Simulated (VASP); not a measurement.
# ScPd3 (Pm-3m) in VASP: further runs, part 2 of 3

VASP 6.6.1. The steps go on from the part before.

## Step 4: Single point, r2SCAN

This run uses another cell than the first one, of 16.10 Å³/atom, 1.041 times its volume.

The input, POSCAR:

```
ScPd3
1.0
    4.0083716295      0.0000000000      0.0000000000
    0.0000000000      4.0083716295      0.0000000000
    0.0000000000      0.0000000000      4.0083716295
Sc Pd
1 3
Direct
    0.0000000000      0.0000000000      0.0000000000
    0.0000000000      0.5000000000      0.5000000000
    0.5000000000      0.0000000000      0.5000000000
    0.5000000000      0.5000000000      0.0000000000
```

The input, INCAR.step1:

```
PREC     = Accurate       # precision mode
ENCUT    = 520            # plane-wave cutoff, eV
ISMEAR   = 1              # smearing method
SIGMA    = 0.1            # smearing width, eV
LREAL    = F              # projectors in reciprocal space
LASPH    = T              # aspherical terms in the spheres
NELM     = 60             # most SCF steps
NBANDS   = 28             # bands
GGA      = PE             # functional
ALGO     = Normal         # electronic algorithm
EDIFF    = 1E-4           # SCF threshold, eV
LWAVE    = T              # write WAVECAR
LCHARG   = F              # write CHGCAR
```

The input, INCAR.step2:

```
PREC     = Accurate       # precision mode
ENCUT    = 520            # plane-wave cutoff, eV
EDIFF    = 1E-6           # SCF threshold, eV
ISMEAR   = 1              # smearing method
SIGMA    = 0.1            # smearing width, eV
LREAL    = F              # projectors in reciprocal space
LASPH    = T              # aspherical terms in the spheres
NELM     = 60             # most SCF steps
ALGO     = Normal         # electronic algorithm
ISIF     = 2              # what is computed and relaxed
LWAVE    = F              # write WAVECAR
LCHARG   = F              # write CHGCAR
METAGGA  = R2SCAN         # meta-GGA
LMIXTAU  = T            
NBANDS   = 28             # bands
ISTART   = 1
```

The input, KPOINTS:

```
regular mesh
0
Gamma
  6 6 6
```

Potentials or basis: VASP PAW PBE potentials, release 64 (Sc_sv, Pd).

Command:

```console
$ cat potpaw_PBE.64/Sc_sv/POTCAR potpaw_PBE.64/Pd/POTCAR > POTCAR
$ cp INCAR.step1 INCAR
$ mpirun -np 1 vasp_std > vasp.out
$ cp INCAR.step2 INCAR
$ mpirun -np 1 vasp_std > vasp.out
```

OUTCAR:

```text
PREC = Accurate
   ENCUT = 520
   EDIFF = 1E-6
   ISMEAR = 1
   LREAL = F
   LASPH = T
   NELM = 60
   ISIF = 2
   METAGGA = R2SCAN
   ISTART = 1

 ion  position               nearest neighbor table
   1  0.000  0.000  0.000-   2 2.83   3 2.83   4 2.83   2 2.83   3 2.83   2 2.83   4 2.83   2 2.83
                             3 2.83   4 2.83   3 2.83   4 2.83
   2  0.000  0.500  0.500-   1 2.83   3 2.83   4 2.83   1 2.83   4 2.83   1 2.83   3 2.83   1 2.83
                             3 2.83   4 2.83   4 2.83   3 2.83
   3  0.500  0.000  0.500-   1 2.83   2 2.83   4 2.83   1 2.83   4 2.83   2 2.83   4 2.83   4 2.83
                             1 2.83   2 2.83   1 2.83   2 2.83
   4  0.500  0.500  0.000-   1 2.83   2 2.83   3 2.83   2 2.83   3 2.83   1 2.83   3 2.83   3 2.83
                             1 2.83   2 2.83   2 2.83   1 2.83

  LATTYP: Found a simple cubic cell.
 ALAT       =     4.0083716295

  Lattice vectors:

 A1 = (   4.0083716295,   0.0000000000,   0.0000000000)
 A2 = (   0.0000000000,   4.0083716295,   0.0000000000)
 A3 = (   0.0000000000,   0.0000000000,   4.0083716295)

Analysis of symmetry for initial positions (statically):
=====================================================================
 Subroutine PRICEL returns:
 Original cell was already a primitive cell.

 Routine SETGRP: Setting up the symmetry group for a
 simple cubic supercell.

 Subroutine GETGRP returns: Found 48 space group operations
 (whereof 48 operations were pure point group operations)
 out of a pool of 48 trial point group operations.

The static configuration has the point symmetry O_h .

Analysis of symmetry for dynamics (positions and initial velocities):
=====================================================================
 Subroutine PRICEL returns:
 Original cell was already a primitive cell.

 Routine SETGRP: Setting up the symmetry group for a
 simple cubic supercell.

 Subroutine GETGRP returns: Found 48 space group operations
 (whereof 48 operations were pure point group operations)
 out of a pool of 48 trial point group operations.

The dynamic configuration has the point symmetry O_h .

 Subroutine INISYM returns: Found 48 space group operations
 (whereof 48 operations are pure point group operations),
 and found     1 'primitive' translations

----------------------------------------------------------------------------------------

                                     Primitive cell

  volume of cell :      64.4027

  direct lattice vectors                    reciprocal lattice vectors
     4.008371630  0.000000000  0.000000000     0.249477866  0.000000000  0.000000000
     0.000000000  4.008371630  0.000000000     0.000000000  0.249477866  0.000000000
     0.000000000  0.000000000  4.008371630     0.000000000  0.000000000  0.249477866

  length of vectors
     4.008371630  4.008371630  4.008371630     0.249477866  0.249477866  0.249477866

  position of ions in fractional coordinates (direct lattice)
     0.000000000  0.000000000  0.000000000
     0.000000000  0.500000000  0.500000000
     0.500000000  0.000000000  0.500000000
     0.500000000  0.500000000  0.000000000

  ion indices of the primitive-cell ions
[... 28 lines left out ...]
 ===========================================

 Found     20 irreducible k-points:

 Following reciprocal coordinates:
            Coordinates               Weight
  0.000000  0.000000  0.000000      1.000000
  0.166667  0.000000  0.000000      6.000000
  0.333333  0.000000  0.000000      6.000000
  0.500000  0.000000  0.000000      3.000000
  0.166667  0.166667  0.000000     12.000000
  0.333333  0.166667  0.000000     24.000000
[... 12 lines left out ...]
  0.500000  0.500000  0.333333      6.000000
  0.500000  0.500000  0.500000      1.000000
   k-points           NKPTS =     20   k-points in BZ     NKDIM =     20   number of bands    NBANDS=     28
   number of dos      NEDOS =    301   number of ions     NIONS =      4
   total plane-waves  NPLWV =  27000
   dimension x,y,z NGX =    30 NGY =   30 NGZ =   30
   dimension x,y,z NGXF=    60 NGYF=   60 NGZF=   60
   ions per type =               1   3
   NGX,Y,Z   is equivalent  to a cutoff of  12.44, 12.44, 12.44 a.u.
   NGXF,Y,Z  is equivalent  to a cutoff of  24.88, 24.88, 24.88 a.u.
 SYSTEM =  unknown system
   PREC   = accura    normal or accurate (medium, high low for compatibility)
   ISTART =      1    job   : 0-new  1-cont  2-samecut
   ICHARG =      0    charge: 1-file 2-atom 10-const
   ISPIN  =      1    spin polarized calculation?
   LNONCOLLINEAR =      F non collinear calculations
   LSORBIT =      F    spin-orbit coupling
   LASPH  =      T    aspherical Exc in radial PAW
   ENCUT  =  520.0 eV  38.22 Ry    6.18 a.u.   7.45  7.45  7.45*2*pi/ulx,y,z
   NELM   =     60;   NELMIN=  2; NELMDL=  0     # of ELM steps
   EDIFF  = 0.1E-05   stopping-criterion for ELM
   LREAL  =      F    real-space projection
   EDIFFG = 0.1E-04   stopping-criterion for IOM
   NSW    =      0    number of steps for IOM
   IBRION =     -1    ionic relax: 0-MD 1-quasi-New 2-CG
   NFREE  =      0    steps in history (QN), initial steepest desc. (CG)
   ISIF   =      2    stress and relaxation
   ISYM   =      2    0-nonsym 1-usesym 2-fastsym
   POTIM  = 0.5000    time-step for ionic-motion
   TEBEG  =    0.0;   TEEND  =   0.0 temperature during run
   PSTRESS=    0.0 pullay stress
   NELECT =      41.0000    total number of electrons
   NUPDOWN=      -1.0000    fix difference up-down
   EMIN   =  10.00;   EMAX   =-10.00  energy-range for DOS
   EFERMI =   0.00;   METHOD = LEGACY
   ISMEAR =     1;   SIGMA  =   0.10  broadening in eV -4-tet -1-fermi 0-gaus
   EFERMI_NEDOS =   21; number of points for ismear=-14 and -15
   IALGO  =     38    algorithm
   IMIX   =      4    mixing-type and parameters
     AMIX     =   0.40;   BMIX     =  1.00
     AMIX_MAG =   1.60;   BMIX_MAG =  1.00
  volume/ion in A,a.u.               =      16.10       108.65
  Fermi-wavevector in a.u.,A,eV,Ry     =   1.408320  2.661340 26.985337  1.983366
  Thomas-Fermi vector in A             =   2.530490
   LORBIT       =      0    0 simple, 1 ext, 2 COOP (PROOUT), +10 PAW based schemes
   METAGGA = R2SCAN    functional components
   LHFCALC =     F    Hartree Fock is set to
   AEXX    =    0.0000 exact exchange contribution
   IVDW    =     0    specifies the selected vdW correction
   LEPSILON=     F    determine dielectric tensor
   LRPA    =     F    only Hartree local field effects (RPA)
 non-spin polarized calculation
 Methfessel and Paxton  Order N= 1 SIGMA  =   0.10
  energy-cutoff  :      520.00
  volume of cell :       64.40
 maximum number of plane-waves:      1755
 NGX is ok and might be reduce to    30
   NGX = 15   NGY = 15   NGZ = 15

 number of electron      40.9999977 magnetization

 Free energy of the ion-electron system (eV)
  ---------------------------------------------------
  ext. energy  EPLUGINS =         0.00000000
  ---------------------------------------------------
  free energy    TOTEN  =       -83.65955218 eV

  energy without entropy =      -83.65836281  energy(sigma->0) =      -83.65915572

 E-fermi :   8.1351     XC(G=0): -13.3515

 val. band max:        8.0499340571   @ k =   0.3333   0.1667   0.0000
 cond. band min:       8.1376985075   @ k =   0.5000   0.3333   0.3333
 fundamental gap:      0.0877644504
 Fermi energy:         8.1351309942

 k-point     1 :       0.0000    0.0000    0.0000
  band No.  band energies     occupation
      1     -43.4518      2.00000
      2     -21.1009      2.00000
      3     -21.1009      2.00000
      4     -21.1009      2.00000
      5       1.3236      2.00000
      6       3.1742      2.00000
[... 609 lines left out ...]
     27      11.7549      0.00000
     28      11.7549      0.00000

------------------------ aborting loop because EDIFF is reached ----------------------------------------

  FORCE on cell =-STRESS in cart. coord.  units (eV):
  Direction    XX          YY          ZZ          XY          YZ          ZX
  --------------------------------------------------------------------------------------
  -------------------------------------------------------------------------------------
  Total       -1.2799704     -1.2799704     -1.2799704     -0.0000000     -0.0000000      0.0000000
  in kB      -31.8424557    -31.8424557    -31.8424557     -0.0000000     -0.0000000      0.0000000
  external PRESSURE =     -31.8424557 kB  Pullay stress =       0.0000000 kB

 VOLUME and BASIS-vectors are now :
 -----------------------------------------------------------------------------
  energy-cutoff  :      520.00
  volume of cell :       64.40
      direct lattice vectors                 reciprocal lattice vectors
     4.008371630  0.000000000  0.000000000     0.249477866  0.000000000  0.000000000
     0.000000000  4.008371630  0.000000000     0.000000000  0.249477866  0.000000000
     0.000000000  0.000000000  4.008371630     0.000000000  0.000000000  0.249477866

 POSITION                                       TOTAL-FORCE (eV/Angst)
 -----------------------------------------------------------------------------------
      0.00000      0.00000      0.00000         0.000000      0.000000      0.000000
      0.00000      2.00419      2.00419         0.000000      0.000000      0.000000
      2.00419      0.00000      2.00419         0.000000      0.000000      0.000000
      2.00419      2.00419      0.00000         0.000000      0.000000      0.000000
 -----------------------------------------------------------------------------------
    total drift:                                0.000000      0.000000     -0.000000

  FREE ENERGIE OF THE ION-ELECTRON SYSTEM (eV)
  ---------------------------------------------------
  free  energy   TOTEN  =       -83.6595521841 eV

  energy  without entropy=      -83.6583628061  energy(sigma->0) =      -83.65915572
```

It took 2.2 min on 1 thread of AMD EPYC 7R43 (Zen 3), shared host; peak memory 0.15 GiB.

Results:

```
Free energy            : -83.6596 eV
Pressure               : -3.2 GPa
Band gap on the k mesh : none (metal or under the smearing width)
```

Caveat: the PAW data sets were made with another functional, which shifts forces and pressure a little.

## Step 5: Single point, r2SCAN

This run uses another cell than the first one, of 16.42 Å³/atom, 1.061 times its volume.

The input, POSCAR:

```
ScPd3
1.0
    4.0344007460      0.0000000000      0.0000000000
    0.0000000000      4.0344007460      0.0000000000
    0.0000000000      0.0000000000      4.0344007460
Sc Pd
1 3
Direct
    0.0000000000      0.0000000000      0.0000000000
    0.0000000000      0.5000000000      0.5000000000
    0.5000000000      0.0000000000      0.5000000000
    0.5000000000      0.5000000000      0.0000000000
```

Changes to INCAR.step1 since step 4:

```diff
@@ -6,3 +6,3 @@
 LASPH    = T              # aspherical terms in the spheres
-NELM     = 60             # most SCF steps
+NELM     = 100            # most SCF steps
 NBANDS   = 28             # bands
```

Changes to INCAR.step2 since step 4:

```diff
@@ -7,3 +7,3 @@
 LASPH    = T              # aspherical terms in the spheres
-NELM     = 60             # most SCF steps
+NELM     = 100            # most SCF steps
 ALGO     = Normal         # electronic algorithm
```

KPOINTS is that of step 4.

Command:

```console
$ cat potpaw_PBE.64/Sc_sv/POTCAR potpaw_PBE.64/Pd/POTCAR > POTCAR
$ cp INCAR.step1 INCAR
$ mpirun -np 1 vasp_std > vasp.out
$ cp INCAR.step2 INCAR
$ mpirun -np 1 vasp_std > vasp.out
```

It took 3.1 min on 1 thread of AMD EPYC 7R43 (Zen 3), shared host; peak memory 0.15 GiB.

The run converged. Its results:

```
Free energy            : -83.6244 eV
Pressure               : -5.8 GPa
Band gap on the k mesh : none (metal or under the smearing width)
```

Levels at points of the mesh, in eV from the Fermi level:
```
           k point  band 18  band 19  band 20  band 21  band 22  band 23
(0.00, 0.00, 0.00)     0.02     0.02     0.02     2.92     2.92     3.38
(0.50, 0.00, 0.00)    -1.58    -1.52    -0.88     0.03     1.78     1.78
(0.50, 0.50, 0.00)    -1.93    -1.58    -1.34    -0.67     2.00     2.00
(0.50, 0.50, 0.50)    -0.31    -0.31     1.07     1.07     1.07     1.16
```

Caveat: the PAW data sets were made with another functional, which shifts forces and pressure a little.

(Part 2 of 3 ends here.)
